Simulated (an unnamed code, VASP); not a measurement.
# LaSe (Fm-3m): VASP beside the unnamed code

One calculation is typed for both programs; each brings its own data sets. How far apart do they land? The cell is taken from a series of runs on this material, whose earlier steps may have relaxed, scaled, displaced or heated it; both programs get it as it stands.

Program: the unnamed code. Level of theory: plane waves, with VASP 6.6.1 beside it; PBEsol. Results are calculated unless marked as measured.

### 1. Starting point

It takes space group Fm-3m (No. 225, cubic). The conventional cell has a = 6.103 Å, b = 6.103 Å, c = 6.103 Å, α = 90.00°, β = 90.00°, γ = 90.00°. Nearest to La lie 6 Se at 3.05 Å. Nearest to Se lie 6 La at 3.05 Å. Farther neighbours and most contacts between anions are not listed.

### 2. The unnamed code: relaxation of cell and atoms, PBEsol

The unnamed code runs on its default PAW (the set named soft_2) files.

The relaxed volume is the usual yardstick between codes: in a stiff, nearly cubic crystal its relative difference is about their pressure difference at one cell divided by the bulk modulus.

input.yaml reads:

```yaml
crystal:
  lattice:
    - [0.0, 3.0514451, 3.0514451]
    - [3.0514451, 0.0, 3.0514451]
    - [3.0514451, 3.0514451, 0.0]
  atoms:
    - { symbol: La, position: [0.0, 0.0, 0.0] }
    - { symbol: Se, position: [0.5, 0.5, 0.5] }
basis:
  ecutwfc: 420
  xc_grid: 2
hamiltonian:
  xc: pbesol
kpoints:
  mp_grid: { grid: [11, 11, 11] }
scf:
  occupations: { method: fermi_dirac, width: 0.05 }
  max_iter: 150
output:
  forces: true
  stress: true
relax:
  f_tol: 0.01
  max_steps: 60
  cell: {}
checkpoint:
  write: "../pbesol.run"
  compress: false
  write_wavefunctions: false
  write_every: 100000
```

The run is started by

```console
$ dft run input.yaml --threads 1 --pin off --max-ram 2355MiB --backend cpu --events-out ev --progress --plain --runs-dir out
```

Numbers of over 12 decimals in the logs are rounded to 6 here.

What it wrote:

```text
Engine: dft, aarch64-unknown-linux-gnu
Pseudopotentials: kind: paw
Pseudopotential: La, paw, valence charge 11, recommended cutoff 420 eV (normal), La.paw
Pseudopotential: Se, paw, valence charge 16, recommended cutoff 420 eV (normal), Se.paw
Functional definition: PBEsol
  exchange = pbesol_x
  correlation = pbesol_c
Crystal: 2 atoms, lattice volume = 56.826 Å³
Basis set: ecut = 420 eV, 1139 PW (Γ), exchange–correlation on 60×60×60 points (8 copies of the dense FFT grid, shifted against one another)
Bands: 18, of which v1, the nominal top of the filled ones, is band 14 counted from 1 (13 counted from 0)
Symmetry: 48 space group operations
Space group: Fm-3m (ITA 225), of the structure as read, at distance tolerance 3.8e-5 Å
k-points: 56 of 1331
Non-local potential: La, projectors of the file, l = 0: 3, l = 1: 2, l = 2: 2, l = 3: 3
Non-local potential: Se, projectors of the file, l = 0: 2, l = 1: 2, l = 2: 3, l = 3: 1
PAW form: soft (Blöchl's): semilocal exchange-correlation on the pseudo side does not see the compensation charge
PAW frozen core: La, regenerated for the run's functional, and the local potential with it (the file was generated under x = pbe(κ = 0.804, μ = 0.219515), c = pbe(β = 0.066725))
PAW frozen core: Se, regenerated for the run's functional, and the local potential with it (the file was generated under x = pbe(κ = 0.804, μ = 0.219515), c = pbe(β = 0.066725))
PAW one-centre angular grid: La, 590 points (default); XC on 64 Gauss nodes
PAW one-centre angular grid: Se, 590 points (default); XC on 64 Gauss nodes
Initial density: superposition of atomic densities (neutral atoms: chi_scale 0, normalization atom), corrected by the library's trained network
Initial wavefunctions: pseudopotential atomic-orbital guess
Functional: x = pbesol(κ = 0.804, μ = 0.123457), c = pbesol(β = 0.046)
SCF iter   1: F=—  HF=-11589.523554 eV  |F-HF|=—  |Δ(HF+E_count)|=         —  Δρ=2.37e-3  dr2=4.83e-3  ethr=1.77e-3  ⟨swp⟩=4.0  Hψ=4015  notcnv=0
preconditioner: auto → Kerker (q_TF=auto, 2.410 Å⁻¹)  [metal: Δε(μ)=0.042 eV  Ē_g=11.523 eV  σ=0.050 eV  W_gap=0.21  n_scr=14 (ndim 8)  ℏωp=19.1 eV  f_vac=0.000  D(μ)=1.25/eV (n_scr^D=8)]
SCF iter   2: F=—  HF=-11589.521603 eV  |F-HF|=—  |Δ(HF+E_count)|=   1.95e-3  Δρ=1.35e-3  dr2=1.51e-3  ethr=1.79e-5  ⟨swp⟩=2.1  Hψ=2212  notcnv=0
SCF iter   3: F=—  HF=-11589.521312 eV  |F-HF|=—  |Δ(HF+E_count)|=   2.91e-4  Δρ=4.98e-4  dr2=2.29e-4  ethr=5.61e-6  ⟨swp⟩=2.0  Hψ=1425  notcnv=0
SCF iter   4: F=—  HF=-11589.521275 eV  |F-HF|=—  |Δ(HF+E_count)|=   3.73e-5  Δρ=1.67e-4  dr2=1.53e-5  ethr=8.47e-7  ⟨swp⟩=2.0  Hψ=1249  notcnv=0
SCF iter   5: F=—  HF=-11589.521274 eV  |F-HF|=—  |Δ(HF+E_count)|=   9.89e-7  Δρ=4.20e-5  dr2=1.10e-6  ethr=5.65e-8  ⟨swp⟩=2.5  Hψ=1594  notcnv=0
SCF iter   6: F=—  HF=-11589.521274 eV  |F-HF|=—  |Δ(HF+E_count)|=   1.72e-7  Δρ=1.21e-5  dr2=1.15e-7  ethr=4.08e-9  ⟨swp⟩=2.0  Hψ=1761  notcnv=0
SCF iter   7: F=-11589.521274 eV  HF=-11589.521274 eV  |F-HF|=6.86e-10  |Δ(HF+E_count)|=  5.58e-10  Δρ=2.29e-6  dr2=1.89e-9  ethr=3.70e-10  ⟨swp⟩=4.3  Hψ=3526  notcnv=0
SCF 1 converged in 7 iterations: F = -11589.521274 eV  dr2 = 1.89e-9
  greatest PAW one-centre occupation: 1.000 electrons in one spin orbital (limit 2), on the Se atom at site 1 (counted from 0), in its partial waves of l = 2
relax step   1: F+E_penalty+E_count = -11589.52127397 eV  Δ(F+E_penalty+E_count) = +0.000e0 eV  max|allowed force component| = 1.177e-29 eV/Å  Δτ_max = 0.0000 Å  P = -2.884 GPa  Ω = 56.826 Å³  (7 SCF iters, dr2 threshold 1.00e-7 eV, accepted)
[...]
relax step   2: F+E_penalty+E_count = -11589.51947692 eV  Δ(F+E_penalty+E_count) = +1.797e-3 eV  max|allowed force component| = 3.123e-30 eV/Å  Δτ_max = 0.0000 Å  P = +3.515 GPa  Ω = 52.324 Å³  energy of the carried Pulay correction = +2.244e-4 eV  (6 SCF iters, dr2 threshold 2.00e-7 eV, rejected (line search))
[...]
relax step   3: F+E_penalty+E_count = -11589.54262935 eV  Δ(F+E_penalty+E_count) = -2.136e-2 eV  max|allowed force component| = 8.119e-30 eV/Å  Δτ_max = 0.0000 Å  P = -0.231 GPa  Ω = 54.705 Å³  energy of the carried Pulay correction = +1.035e-4 eV  (9 SCF iters, accepted)
[...]
relax step   4: F+E_penalty+E_count = -11589.54275703 eV  Δ(F+E_penalty+E_count) = -1.277e-4 eV  max|allowed force component| = 8.217e-30 eV/Å  Δτ_max = 0.0000 Å  P = +0.018 GPa  Ω = 54.527 Å³  energy of the carried Pulay correction = +1.123e-4 eV  (4 SCF iters, dr2 threshold 1.34e-7 eV, accepted)
[...]
relax step   5: F+E_penalty+E_count = -11589.54264076 eV  Δ(F+E_penalty+E_count) = +1.163e-4 eV  max|allowed force component| = 4.930e-30 eV/Å  Δτ_max = 0.0000 Å  P = +0.018 GPa  Ω = 54.527 Å³  stress off target by 1.82e-2 GPa  SCF on the basis re-selected at this cell (its energy is not comparable with the rows above)  (6 SCF iters)
basis re-selected at this cell: Δ(F+E_penalty+E_count) = +1.163e-4 eV, ΔP = +0.000 GPa vs the last step (what re-selecting the basis moved, of the pressure what is left beyond the Pulay correction that the steps carried, after the strain that the cell walked since its last selection, with what the two solves' SCF thresholds leave and, on support functions, any second-order correction that the steps lacked; it is no m [...]
SCF converged after 6 iterations
Free energy (F): -11589.542641 eV
Harris-Foulkes:  -11589.542641 eV  (|F-HF|=3.64e-12)
Internal energy: -11589.532766 eV  (E = F + TS)
E sigma→0 (E₀):  -11589.537704 eV
Entropy (-TS):   -0.009874 eV (-4.937 meV/atom)
Fermi energy:    12.271250 eV
--- Per-component energies (eV) ---
  E_band       = -373.094687
  E_kinetic    = 313.146784
  E_local      = -2788.356470  (includes V_loc(G=0)·N_el)
  E_nonlocal   = -494.856638
  E_hartree    = 1346.019359
  E_xc         = -243.145466
  E_vxc        = -247.338348  (∫ρ·V_xc dr)
  E_paw        = -7197.282196  (= ΣΔE_a)
  E_vpaw       = 152.271888  (= ΣTr[D̂ρ^β])
  E_aug_tail   = -0.000607  (compensation charges beyond the density's cutoff)
  E_ewald      = -2526.235492
  E_core_change = 1.177960  (= ΣΔE_core)
  E_smearing   = -0.009874  (= −TS)
  E_closure    = -0.000000  (closes the sum)
  Σ components = -11589.542641   (vs F -11589.542641, Δ=0.00e0)
--- Forces (eV/Å), atoms counted from 1 ---
  atom   1  La    -0.00000000     0.00000000     0.00000000
  atom   2  Se     0.00000000    -0.00000000    -0.00000000
  max |Σ_I F_I| component: 6.97e-30 eV/Å
--- Stress (GPa, compression-positive) ---
        0.018214      -0.000000      -0.000000
       -0.000000       0.018214      -0.000000
       -0.000000      -0.000000       0.018214
  P = ⅓ Tr σ = 0.0182 GPa (0.182 kbar)
--- Relaxed structure (4 steps of the walk, 3 accepted, 1 SCFs on fresh bases) ---
  F+E_penalty+E_count = -11589.54264076 eV   max|allowed force component| = 4.930e-30 eV/Å   (the final SCF, on the basis selected at the relaxed cell)
  cell:  # Å, volume = 54.5273 Å³
    - [0, 3.009734, 3.009734]
    - [3.009734, 0, 3.009734]
    - [3.009734, 3.009734, 0]
  atoms:
    - { symbol: La, position: [0, 0, 0] }
    - { symbol: Se, position: [0.5, 0.5, 0.5] }
```

Run time: 15 s. Hardware: 1 thread of Arm Neoverse V2, shared host.

### 3. VASP: relaxation of cell and atoms, PBEsol

The same cell, functional, mesh and smearing now go to VASP, with its own data sets.

Lines of VASP's logs that name or quote its potential files are left out.

INCAR reads:

```
PREC = Accurate
ENCUT = 600
EDIFF = 1E-7
ISMEAR = -1
SIGMA = 0.05
LREAL = F
LASPH = T
NELM = 80
ALGO = Normal
ISIF = 3
LWAVE = F
LCHARG = F
GGA = PS
IBRION = 2
NSW = 80
EDIFFG = -0.01
```

POSCAR reads:

```
LaSe
1.0
    0.0000000000      3.0514451000      3.0514451000
    3.0514451000      0.0000000000      3.0514451000
    3.0514451000      3.0514451000      0.0000000000
La Se
1 1
Direct
    0.0000000000      0.0000000000      0.0000000000
    0.5000000000      0.5000000000      0.5000000000
```

KPOINTS reads:

```
regular mesh
0
Gamma
  11 11 11
```

The projector-augmented-wave data sets are La and Se (PBE family, release 64).

The run is started by

```console
$ mpirun -np 1 vasp_std > vasp.out
```

What it wrote:

```text
[banner, memory and clock lines left out]
POSCAR found type information on POSCAR LaSe
 POSCAR found :  2 types and       2 ions
|                                                                             |
|                                                                             |
|     You enforced a specific xc type in the INCAR file but a different       |
|     [... a line on the potential file left out ...]
|     I HOPE YOU KNOW WHAT YOU ARE DOING!                                     |
|                                                                             |

 LDA part: xc-table for (Slater+PW92), standard interpolation
 POSCAR, INCAR and KPOINTS ok, starting setup
 FFT: planning ... GRIDC
 FFT: planning ... GRID_SOFT
 FFT: planning ... GRID
 WAVECAR not read
 entering main loop
N       E                     dE             d eps       ncg     rms          rms(c)
DAV:   1     0.160304892810E+03    0.16030E+03   -0.66382E+03  1344   0.195E+03
DAV:   2     0.221289556549E+01   -0.15809E+03   -0.15489E+03  2000   0.264E+02
DAV:   3    -0.118061687224E+02   -0.14019E+02   -0.13608E+02  1844   0.121E+02
DAV:   4    -0.132478240895E+02   -0.14417E+01   -0.12211E+01  2448   0.254E+01
DAV:   5    -0.133322447720E+02   -0.84421E-01   -0.83815E-01  2040   0.621E+00    0.324E+00
DAV:   6    -0.132508764632E+02    0.81368E-01   -0.19643E-01  1992   0.314E+00    0.206E+00
DAV:   7    -0.132342750152E+02    0.16601E-01   -0.94714E-02  2272   0.252E+00    0.624E-01
DAV:   8    -0.132358164834E+02   -0.15415E-02   -0.20091E-02  2112   0.122E+00    0.155E-01
DAV:   9    -0.132362525286E+02   -0.43605E-03   -0.24547E-03  2576   0.431E-01    0.140E-01
DAV:  10    -0.132370601893E+02   -0.80766E-03   -0.63888E-03  1808   0.892E-01    0.695E-02
DAV:  11    -0.132368442318E+02    0.21596E-03   -0.16262E-03  2464   0.550E-01    0.428E-02
DAV:  12    -0.132369168659E+02   -0.72634E-04   -0.22729E-04  2156   0.123E-01    0.288E-02
DAV:  13    -0.132369497618E+02   -0.32896E-04   -0.14344E-04  2032   0.985E-02    0.904E-03
DAV:  14    -0.132369521288E+02   -0.23670E-05   -0.26189E-05  2416   0.489E-02    0.543E-03
DAV:  15    -0.132369523350E+02   -0.20615E-06   -0.23582E-06  2160   0.147E-02    0.318E-03
DAV:  16    -0.132369522159E+02    0.11903E-06   -0.14569E-06  2184   0.119E-02    0.119E-03
DAV:  17    -0.132369522654E+02   -0.49411E-07   -0.63446E-08  1360   0.358E-03
   1 F= -.13236952E+02 E0= -.13231828E+02  d E =-.132370E+02
       N       E                     dE             d eps       ncg     rms          rms(c)
DAV:   1    -0.137152280506E+02   -0.47828E+00   -0.14692E+01  1688   0.436E+01    0.361E+00
DAV:   2    -0.133467485912E+02    0.36848E+00   -0.98697E-01  2312   0.171E+01    0.158E+00
DAV:   3    -0.132423342896E+02    0.10441E+00   -0.58739E-01  2172   0.837E+00    0.610E-01
DAV:   4    -0.132416718927E+02    0.66240E-03   -0.52927E-02  2256   0.304E+00    0.264E-01
DAV:   5    -0.132420135777E+02   -0.34168E-03   -0.30834E-03  2148   0.536E-01    0.212E-01
DAV:   6    -0.132427044245E+02   -0.69085E-03   -0.37560E-03  2492   0.452E-01    0.662E-02
DAV:   7    -0.132426032543E+02    0.10117E-03   -0.40406E-04  2016   0.172E-01    0.533E-02
DAV:   8    -0.132426105767E+02   -0.73224E-05   -0.85608E-05  2268   0.117E-01    0.231E-02
DAV:   9    -0.132426091555E+02    0.14212E-05   -0.15525E-05  2152   0.505E-02    0.967E-03
DAV:  10    -0.132426099840E+02   -0.82846E-06   -0.41404E-06  2176   0.234E-02    0.332E-03
DAV:  11    -0.132426103824E+02   -0.39849E-06   -0.99475E-07  1944   0.964E-03    0.179E-03
DAV:  12    -0.132426104424E+02   -0.59998E-07   -0.52858E-08  1240   0.335E-03
   2 F= -.13242610E+02 E0= -.13237948E+02  d E =-.565818E-02
       N       E                     dE             d eps       ncg     rms          rms(c)
DAV:   1    -0.133625861405E+02   -0.11998E+00   -0.30157E+00  1672   0.187E+01    0.173E+00
DAV:   2    -0.132745465561E+02    0.88040E-01   -0.39894E-01  2292   0.961E+00    0.609E-01
DAV:   3    -0.132587612216E+02    0.15785E-01   -0.58241E-02  2204   0.221E+00    0.145E-01
DAV:   4    -0.132584338918E+02    0.32733E-03   -0.42260E-03  2516   0.433E-01    0.125E-01
DAV:   5    -0.132584680054E+02   -0.34114E-04   -0.39390E-04  2200   0.159E-01    0.659E-02
DAV:   6    -0.132585213325E+02   -0.53327E-04   -0.42100E-04  2388   0.198E-01    0.221E-02
DAV:   7    -0.132585281850E+02   -0.68525E-05   -0.35022E-05  2148   0.416E-02    0.127E-02
DAV:   8    -0.132585328602E+02   -0.46752E-05   -0.19280E-05  2272   0.440E-02    0.660E-03
DAV:   9    -0.132585334272E+02   -0.56706E-06   -0.87167E-06  2108   0.245E-02    0.113E-03
DAV:  10    -0.132585334289E+02   -0.16860E-08   -0.12014E-06  2212   0.927E-03    0.960E-04
DAV:  11    -0.132585334044E+02    0.24558E-07   -0.18950E-07  1524   0.457E-03
   3 F= -.13258533E+02 E0= -.13253676E+02  d E =-.215811E-01
[... lines that VASP prints between these steps are left out, but for these:]
 reached required accuracy - stopping structural energy minimisation
```

[end of part 1 of 2]

[Lines on the potential files, build, host, timing and source positions are cut from VASP's logs without a mark.]

[Logs are printed without paths, hosts, clocks, repeated set-up lines and the standing remarks that a program may print on its own settings, such as how far it seeks lower states.]

[Hosts, paths, dates, database ids (printed as entryN), source tags and the programs' standing remarks are cut or masked in the printed files.]

[VASP runs that did not converge can be left out without a line of their own.]
